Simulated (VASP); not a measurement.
# HfTi17O36 (a cell with a defect) in VASP: single point with LDA

Aim: the single point of HfTi17O36 (a cell with a defect) with LDA.

Everything below comes from runs of VASP 6.6.1. Logs are shortened: lines on timing, memory, paths and dates and some standing lists are left out, and cuts for length are marked.

### 1 The cell of the first run

The cell holds a defect, 54 atoms: a = 9.331 Å, b = 9.331 Å, c = 9.331 Å, α = 105.07°, β = 105.07°, γ = 118.70°.

### 2 Single point, LDA

Contents of INCAR:

```
PREC     = Accurate       # precision mode
ENCUT    = 520            # plane-wave cutoff, eV
EDIFF    = 1E-6           # SCF threshold, eV
ISMEAR   = 0              # smearing method
SIGMA    = 0.01           # smearing width, eV
LREAL    = Auto         
LASPH    = T              # aspherical terms in the spheres
NELM     = 100            # most SCF steps
ALGO     = Normal         # electronic algorithm
ISIF     = 2              # what is computed and relaxed
LWAVE    = F              # write WAVECAR
LCHARG   = F              # write CHGCAR
GGA      = CA             # functional
NBANDS   = 248            # bands
LUSENCCL = F
```

Contents of KPOINTS:

```
Automatic mesh
0
Gamma
  2 2 2
```

Contents of POSCAR:

```
HfTi17O36
1.0
   -5.6763000000      5.6763000000      4.7573000000
    5.6763000000     -5.6763000000      4.7573000000
    5.6763000000      5.6763000000     -4.7573000000
Hf Ti O
1 17 36
Direct
    0.0000000000      0.0000000000      0.0000000000
    0.6677223279      0.6677223279      0.3354446559
    0.3322776721      0.3322776721      0.6645553441
    0.3322776721      0.6677223279      0.0000000000
   -0.0013373020      0.3336021612      0.3349394632
    0.6663978388      0.0013373020      0.6650605368
    0.6677223279      0.3322776721      0.0000000000
    0.3362767652      0.0013373020      0.3349394632
   -0.0013373020      0.6637232348      0.6650605368
    0.4245337428      0.2557317826      0.1688019602
    0.0836501267      0.9163498733      0.5000000000
    0.7442682174      0.5754662572      0.8311980398
    0.7442682174      0.9130701776      0.1688019602
    0.4163498733      0.5836501267      0.5000000000
    0.0869298224      0.2557317826      0.8311980398
    0.0836501267      0.5836501267      0.1673002534
    0.7500000000      0.2500000000      0.5000000000
    0.4163498733      0.9163498733      0.8326997466
    0.2187118771      0.2187118771      0.0000000000
    0.8735228672      0.8743192420      0.3352582306
    0.5390610114      0.5382646366      0.6647417694
    0.5390610114      0.8743192420      0.0007963748
    0.2070676426      0.5399328593      0.3328652166
    0.8758316852      0.2103828989      0.6654487863
    0.8735228672      0.5382646366     -0.0007963748
    0.5449341126      0.2103828989      0.3345512137
    0.2070676426      0.8742024260      0.6671347834
    0.6284422006      0.4602958613      0.1681463393
    0.2909090194      0.1235409100      0.4997232820
    0.9511950547      0.7785476687      0.8273526140
    0.9511950547      0.1238424407      0.1726473860
    0.6238176281      0.7911857374      0.5002767180
    0.2921495221      0.4602958613      0.8318536607
    0.2909090194      0.7911857374      0.1673681094
    0.9568869970      0.4568869970      0.5000000000
    0.6238176281      0.1235409100      0.8326318906
    0.2214523313      0.0488049453      0.1726473860
    0.8764590900      0.7090909806      0.5002767180
    0.5397041387      0.3715577994      0.8318536607
    0.5397041387      0.7078504779      0.1681463393
    0.2088142626      0.3761823719      0.4997232820
    0.8761575593      0.0488049453      0.8273526140
    0.8764590900      0.3761823719      0.1673681094
    0.5431130030      0.0431130030      0.5000000000
    0.2088142626      0.7090909806      0.8326318906
    0.7812881229      0.7812881229      0.0000000000
    0.4617353634      0.4609389886      0.3352582306
    0.1256807580      0.1264771328      0.6647417694
    0.1256807580      0.4609389886     -0.0007963748
    0.7896171011      0.1241683148      0.3345512137
    0.4600671407      0.7929323574      0.6671347834
    0.4617353634      0.1264771328      0.0007963748
    0.1257975740      0.7929323574      0.3328652166
    0.7896171011      0.4550658874      0.6654487863
```

Potentials or basis: VASP PAW LDA potentials, release 64 (Hf_pv, Ti_sv, O).

The run is started by

```console
$ cat potpaw_LDA.64/Hf_pv/POTCAR potpaw_LDA.64/Ti_sv/POTCAR potpaw_LDA.64/O/POTCAR > POTCAR
$ mpirun -np 1 vasp_std > vasp.out
```

OUTCAR:

```text
PREC = Accurate
   ENCUT = 520
   EDIFF = 1E-6
   ISMEAR = 0
   LREAL = Auto
   LASPH = T
   NELM = 100
   ISIF = 2
   GGA = CA

 ion  position               nearest neighbor table
   1  0.000  0.000  0.000-  30 2.01  31 2.01  37 2.01  42 2.01  19 2.08  46 2.08  13 3.10  15 3.10
                            10 3.10  12 3.10
   2  0.668  0.668  0.335-  32 1.93  38 1.93  40 1.94  28 1.94  47 1.96  20 1.96
   3  0.332  0.332  0.665-  41 1.93  29 1.93  33 1.94  39 1.94  21 1.96  48 1.96
   4  0.332  0.668  0.000-  34 1.93  45 1.93  40 1.94  33 1.94  22 1.96  49 1.96
   5  0.999  0.334  0.335-  31 1.90  35 1.92  43 1.93  41 1.93  23 1.98  50 1.99
   6  0.666  0.001  0.665-  42 1.90  44 1.92  36 1.93  32 1.93  51 1.98  24 1.99
   7  0.668  0.332  0.000-  36 1.93  43 1.93  39 1.94  28 1.94  25 1.96  52 1.96
   8  0.336  0.001  0.335-  37 1.90  44 1.92  29 1.93  34 1.93  53 1.98  26 1.99
   9  0.999  0.664  0.665-  30 1.90  35 1.92  38 1.93  45 1.93  27 1.98  54 1.99
  10  0.425  0.256  0.169-  26 1.93  47 1.93  52 1.93  28 1.95  19 1.95  37 1.97   1 3.10
  11  0.084  0.916  0.500-  27 1.93  53 1.93  48 1.93  20 1.93  29 1.97  38 1.97
  12  0.744  0.575  0.831-  54 1.93  21 1.93  25 1.93  39 1.95  46 1.95  30 1.97   1 3.10
  13  0.744  0.913  0.169-  50 1.93  22 1.93  20 1.93  40 1.95  46 1.95  31 1.97   1 3.10
  14  0.416  0.584  0.500-  23 1.93  51 1.93  47 1.93  21 1.93  32 1.97  41 1.97
  15  0.087  0.256  0.831-  24 1.93  48 1.93  49 1.93  33 1.95  19 1.95  42 1.97   1 3.10
  16  0.084  0.584  0.167-  23 1.93  53 1.93  25 1.93  49 1.93  34 1.97  43 1.97
  17  0.750  0.250  0.500-  24 1.92  26 1.92  50 1.92  54 1.92  35 1.97  44 1.97
[... 35 lines left out ...]
  53  0.126  0.793  0.333-  16 1.93  11 1.93   8 1.98
  54  0.790  0.455  0.665-  17 1.92  12 1.93   9 1.99

  LATTYP: Found a body centered tetragonal cell.
 ALAT       =    11.3526000000
 C/A-ratio  =     0.8380987615

  Lattice vectors:

 A1 = (  -5.6763000000,   5.6763000000,   4.7573000000)
 A2 = (   5.6763000000,  -5.6763000000,   4.7573000000)
 A3 = (   5.6763000000,   5.6763000000,  -4.7573000000)

Analysis of symmetry for initial positions (statically):
=====================================================================
 Subroutine PRICEL returns:
 Original cell was already a primitive cell.

 Routine SETGRP: Setting up the symmetry group for a
 body centered tetragonal supercell.

 Subroutine GETGRP returns: Found  8 space group operations
 (whereof  8 operations were pure point group operations)
 out of a pool of 16 trial point group operations.

The static configuration has the point symmetry D_2d.

Analysis of symmetry for dynamics (positions and initial velocities):
=====================================================================
 Subroutine PRICEL returns:
 Original cell was already a primitive cell.

 Routine SETGRP: Setting up the symmetry group for a
 body centered tetragonal supercell.

 Subroutine GETGRP returns: Found  8 space group operations
 (whereof  8 operations were pure point group operations)
 out of a pool of 16 trial point group operations.

The dynamic configuration has the point symmetry D_2d.

 Subroutine INISYM returns: Found  8 space group operations
 (whereof  8 operations are pure point group operations),
 and found     1 'primitive' translations

----------------------------------------------------------------------------------------

                                     Primitive cell

  volume of cell :     613.1281

  direct lattice vectors                    reciprocal lattice vectors
    -5.676300000  5.676300000  4.757300000     0.000000000  0.088085549  0.105101633
     5.676300000 -5.676300000  4.757300000     0.088085549  0.000000000  0.105101633
     5.676300000  5.676300000 -4.757300000     0.088085549  0.088085549  0.000000000

  length of vectors
     9.331273582  9.331273582  9.331273582     0.137132845  0.137132845  0.124571778

  position of ions in fractional coordinates (direct lattice)
     0.000000000  0.000000000  0.000000000
     0.667722328  0.667722328  0.335444656
     0.332277672  0.332277672  0.664555344
     0.332277672  0.667722328  0.000000000
     0.998662698  0.333602161  0.334939463
     0.666397839  0.001337302  0.665060537
[... 46 lines left out ...]
     0.125797574  0.792932357  0.332865217
     0.789617101  0.455065887  0.665448786

  ion indices of the primitive-cell ions
   primitive index   ion index
                 1           1
                 2           2
                 3           3
                 4           4
                 5           5
                 6           6
[... 46 lines left out ...]
                53          53
                54          54

----------------------------------------------------------------------------------------

 KPOINTS: Automatic mesh

Automatic generation of k-mesh.
 Grid dimensions read from file:
 generate k-points for:    2    2    2

 Generating k-lattice:

  Cartesian coordinates                     Fractional coordinates (reciprocal lattice)
     0.000000000  0.044042774  0.052550817     0.500000000  0.000000000  0.000000000
     0.044042774  0.000000000  0.052550817     0.000000000  0.500000000  0.000000000
     0.044042774  0.044042774  0.000000000     0.000000000  0.000000000  0.500000000

  Length of vectors
     0.068566423  0.068566423  0.062285889

  Shift w.r.t. Gamma in fractional coordinates (k-lattice)
     0.000000000  0.000000000  0.000000000

 Subroutine IBZKPT returns following result:
 ===========================================

 Found      4 irreducible k-points:

 Following reciprocal coordinates:
            Coordinates               Weight
  0.000000  0.000000  0.000000      1.000000
  0.500000  0.000000  0.000000      4.000000
  0.500000  0.500000  0.000000      2.000000
  0.500000  0.500000  0.500000      1.000000
   k-points           NKPTS =      4   k-points in BZ     NKDIM =      4   number of bands    NBANDS=    248
   number of dos      NEDOS =    301   number of ions     NIONS =     54
   total plane-waves  NPLWV = 343000
   dimension x,y,z NGX =    70 NGY =   70 NGZ =   70
   dimension x,y,z NGXF=   140 NGYF=  140 NGZF=  140
   ions per type =               1  17  36
   NGX,Y,Z   is equivalent  to a cutoff of  12.47, 12.47, 12.47 a.u.
   NGXF,Y,Z  is equivalent  to a cutoff of  24.94, 24.94, 24.94 a.u.
 SYSTEM =  unknown system
   PREC   = accura    normal or accurate (medium, high low for compatibility)
   ISTART =      0    job   : 0-new  1-cont  2-samecut
   ICHARG =      2    charge: 1-file 2-atom 10-const
   ISPIN  =      1    spin polarized calculation?
   LNONCOLLINEAR =      F non collinear calculations
   LSORBIT =      F    spin-orbit coupling
   LASPH  =      T    aspherical Exc in radial PAW
   ENCUT  =  520.0 eV  38.22 Ry    6.18 a.u.  17.35 17.35 17.35*2*pi/ulx,y,z
   NELM   =    100;   NELMIN=  2; NELMDL= -5     # of ELM steps
   EDIFF  = 0.1E-05   stopping-criterion for ELM
   LREAL  =      T    real-space projection
   EDIFFG = 0.1E-04   stopping-criterion for IOM
   NSW    =      0    number of steps for IOM
[... 5 lines left out ...]
   TEBEG  =    0.0;   TEEND  =   0.0 temperature during run
   PSTRESS=    0.0 pullay stress
   NELECT =     430.0000    total number of electrons
   NUPDOWN=      -1.0000    fix difference up-down
   EMIN   =  10.00;   EMAX   =-10.00  energy-range for DOS
   EFERMI =   0.00;   METHOD = LEGACY
   ISMEAR =     0;   SIGMA  =   0.01  broadening in eV -4-tet -1-fermi 0-gaus
   EFERMI_NEDOS =   21; number of points for ismear=-14 and -15
   IALGO  =     38    algorithm
   IMIX   =      4    mixing-type and parameters
     AMIX     =   0.40;   BMIX     =  1.00
     AMIX_MAG =   1.60;   BMIX_MAG =  1.00
  volume/ion in A,a.u.               =      11.35        76.62
  Fermi-wavevector in a.u.,A,eV,Ry     =   1.454501  2.748608 28.784105  2.115572
  Thomas-Fermi vector in A             =   2.571644
   LORBIT       =      0    0 simple, 1 ext, 2 COOP (PROOUT), +10 PAW based schemes
   GGA     = CA    functional components
   LHFCALC =     F    Hartree Fock is set to
   AEXX    =    0.0000 exact exchange contribution
   IVDW    =     0    specifies the selected vdW correction
   LEPSILON=     F    determine dielectric tensor
   LRPA    =     F    only Hartree local field effects (RPA)
 non-spin polarized calculation
 Gauss-broadening in eV      SIGMA  =   0.01
  energy-cutoff  :      520.00
  volume of cell :      613.13
 maximum number of plane-waves:     16554
 NGX is ok and might be reduce to    70
   NGX = 35   NGY = 35   NGZ = 35

 number of electron     430.0000027 magnetization

 Free energy of the ion-electron system (eV)
  ---------------------------------------------------
  ext. energy  EPLUGINS =         0.00000000
  ---------------------------------------------------
  free energy    TOTEN  =      -532.83060519 eV

  energy without entropy =     -532.83060519  energy(sigma->0) =     -532.83060519

 E-fermi :   3.0941     XC(G=0): -11.3632

 val. band max:        3.0290186582   @ k =   0.5000   0.5000   0.0000
 cond. band min:       5.1168379244   @ k =   0.0000   0.0000   0.0000
 fundamental gap:      2.0878192662
 Fermi energy:         3.0940734613

 k-point     1 :       0.0000    0.0000    0.0000
  band No.  band energies     occupation
      1     -52.5794      2.00000
      2     -52.5706      2.00000
      3     -52.5609      2.00000
      4     -52.5609      2.00000
      5     -52.5563      2.00000
      6     -52.5563      2.00000
[... 909 lines left out ...]
    226       6.2464      0.00000
    227       6.2906      0.00000
 [bands above 227 left out]

------------------------ aborting loop because EDIFF is reached ----------------------------------------

  FORCE on cell =-STRESS in cart. coord.  units (eV):
  Direction    XX          YY          ZZ          XY          YZ          ZX
  --------------------------------------------------------------------------------------
  -------------------------------------------------------------------------------------
  Total      -13.6362664    -13.6362664     -5.8269796      0.0000000      0.0000000      0.0000000
  in kB      -35.6332018    -35.6332018    -15.2265974      0.0000000      0.0000000      0.0000000
  external PRESSURE =     -28.8310003 kB  Pullay stress =       0.0000000 kB

 VOLUME and BASIS-vectors are now :
 -----------------------------------------------------------------------------
  energy-cutoff  :      520.00
  volume of cell :      613.13
      direct lattice vectors                 reciprocal lattice vectors
    -5.676300000  5.676300000  4.757300000     0.000000000  0.088085549  0.105101633
     5.676300000 -5.676300000  4.757300000     0.088085549  0.000000000  0.105101633
     5.676300000  5.676300000 -4.757300000     0.088085549  0.088085549  0.000000000

 POSITION                                       TOTAL-FORCE (eV/Angst)
 -----------------------------------------------------------------------------------
      0.00000      0.00000      0.00000         0.000000     -0.000000      0.000000
      1.90408      1.90408      4.75730         0.003802      0.003802      0.000000
      3.77222      3.77222      0.00000        -0.003802     -0.003802      0.000000
      1.90408     -1.90408      4.75730         0.003802     -0.003802      0.000000
     -1.87387      5.67630      4.74458         0.005579     -0.000000     -0.004858
      0.00000      7.55017      0.01272         0.000000     -0.005579      0.004858
[... 46 lines left out ...]
      5.67630     -1.89741      2.78713         0.000000     -0.002379     -0.030134
      1.87827      5.67630      2.75559         0.005349     -0.000000     -0.028197
 -----------------------------------------------------------------------------------
    total drift:                                0.000003     -0.000003     -0.000000

  FREE ENERGIE OF THE ION-ELECTRON SYSTEM (eV)
  ---------------------------------------------------
  free  energy   TOTEN  =      -532.8306051862 eV

  energy  without entropy=     -532.8306051862  energy(sigma->0) =     -532.83060519
```

It took 2.6 min on 1 × NVIDIA H100 80GB with 1 thread of Intel Xeon Platinum 8481C at 2.70GHz (Sapphire Rapids), shared host; peak memory 1.7 GiB.

What came out:

```
Free energy            : -532.8306 eV
Pressure               : -2.9 GPa
Largest force          : 0.195 eV/Å
Band gap on the k mesh : 2.09 eV
```

Forces on the atoms (eV/Å):
```
Hf   0.000  0.000  0.000
Ti   0.004  0.004  0.000
Ti  -0.004 -0.004  0.000
Ti   0.004 -0.004  0.000
Ti   0.006  0.000 -0.005
Ti   0.000 -0.006  0.005
Ti  -0.004  0.004  0.000
Ti   0.000  0.006  0.005
Ti  -0.006  0.000 -0.005
Ti   0.000 -0.006 -0.002
Ti   0.005 -0.005  0.000
Ti   0.006  0.000  0.002
Ti  -0.006  0.000  0.002
Ti  -0.005  0.005  0.000
Ti   0.000  0.006 -0.002
Ti  -0.005 -0.005  0.000
Ti   0.000  0.000  0.000
Ti   0.005  0.005  0.000
O    0.000  0.000 -0.117
O   -0.002  0.000  0.042
O    0.002  0.000  0.042
O   -0.002  0.000  0.042
O   -0.002  0.000  0.030
O    0.000  0.005  0.028
O    0.002  0.000  0.042
O    0.000 -0.005  0.028
O    0.002  0.000  0.030
O    0.000  0.002  0.038
O   -0.005  0.002  0.036
O    0.179  0.000  0.078
O   -0.179  0.000  0.078
O    0.005 -0.002  0.036
O    0.000 -0.002  0.038
O    0.005  0.002  0.036
O    0.000  0.000  0.030
O   -0.005 -0.002  0.036
O    0.000 -0.179 -0.078
O   -0.002  0.005 -0.036
O   -0.002  0.000 -0.038
O    0.002  0.000 -0.038
O    0.002 -0.005 -0.036
O    0.000  0.179 -0.078
O    0.002  0.005 -0.036
O    0.000  0.000 -0.030
O   -0.002 -0.005 -0.036
O    0.000  0.000  0.117
O    0.000 -0.002 -0.042
O    0.000  0.002 -0.042
O    0.000  0.002 -0.042
O   -0.005  0.000 -0.028
O    0.000  0.002 -0.030
O    0.000 -0.002 -0.042
O    0.000 -0.002 -0.030
O    0.005  0.000 -0.028
```

Stress tensor (GPa, compression positive):
```
-3.56  0.00  0.00
 0.00 -3.56  0.00
 0.00  0.00 -1.52
```

Caveat: the k points lie up to 0.43 Å⁻¹ apart; spin-orbit coupling is left out, which moves the levels of the heavy elements.
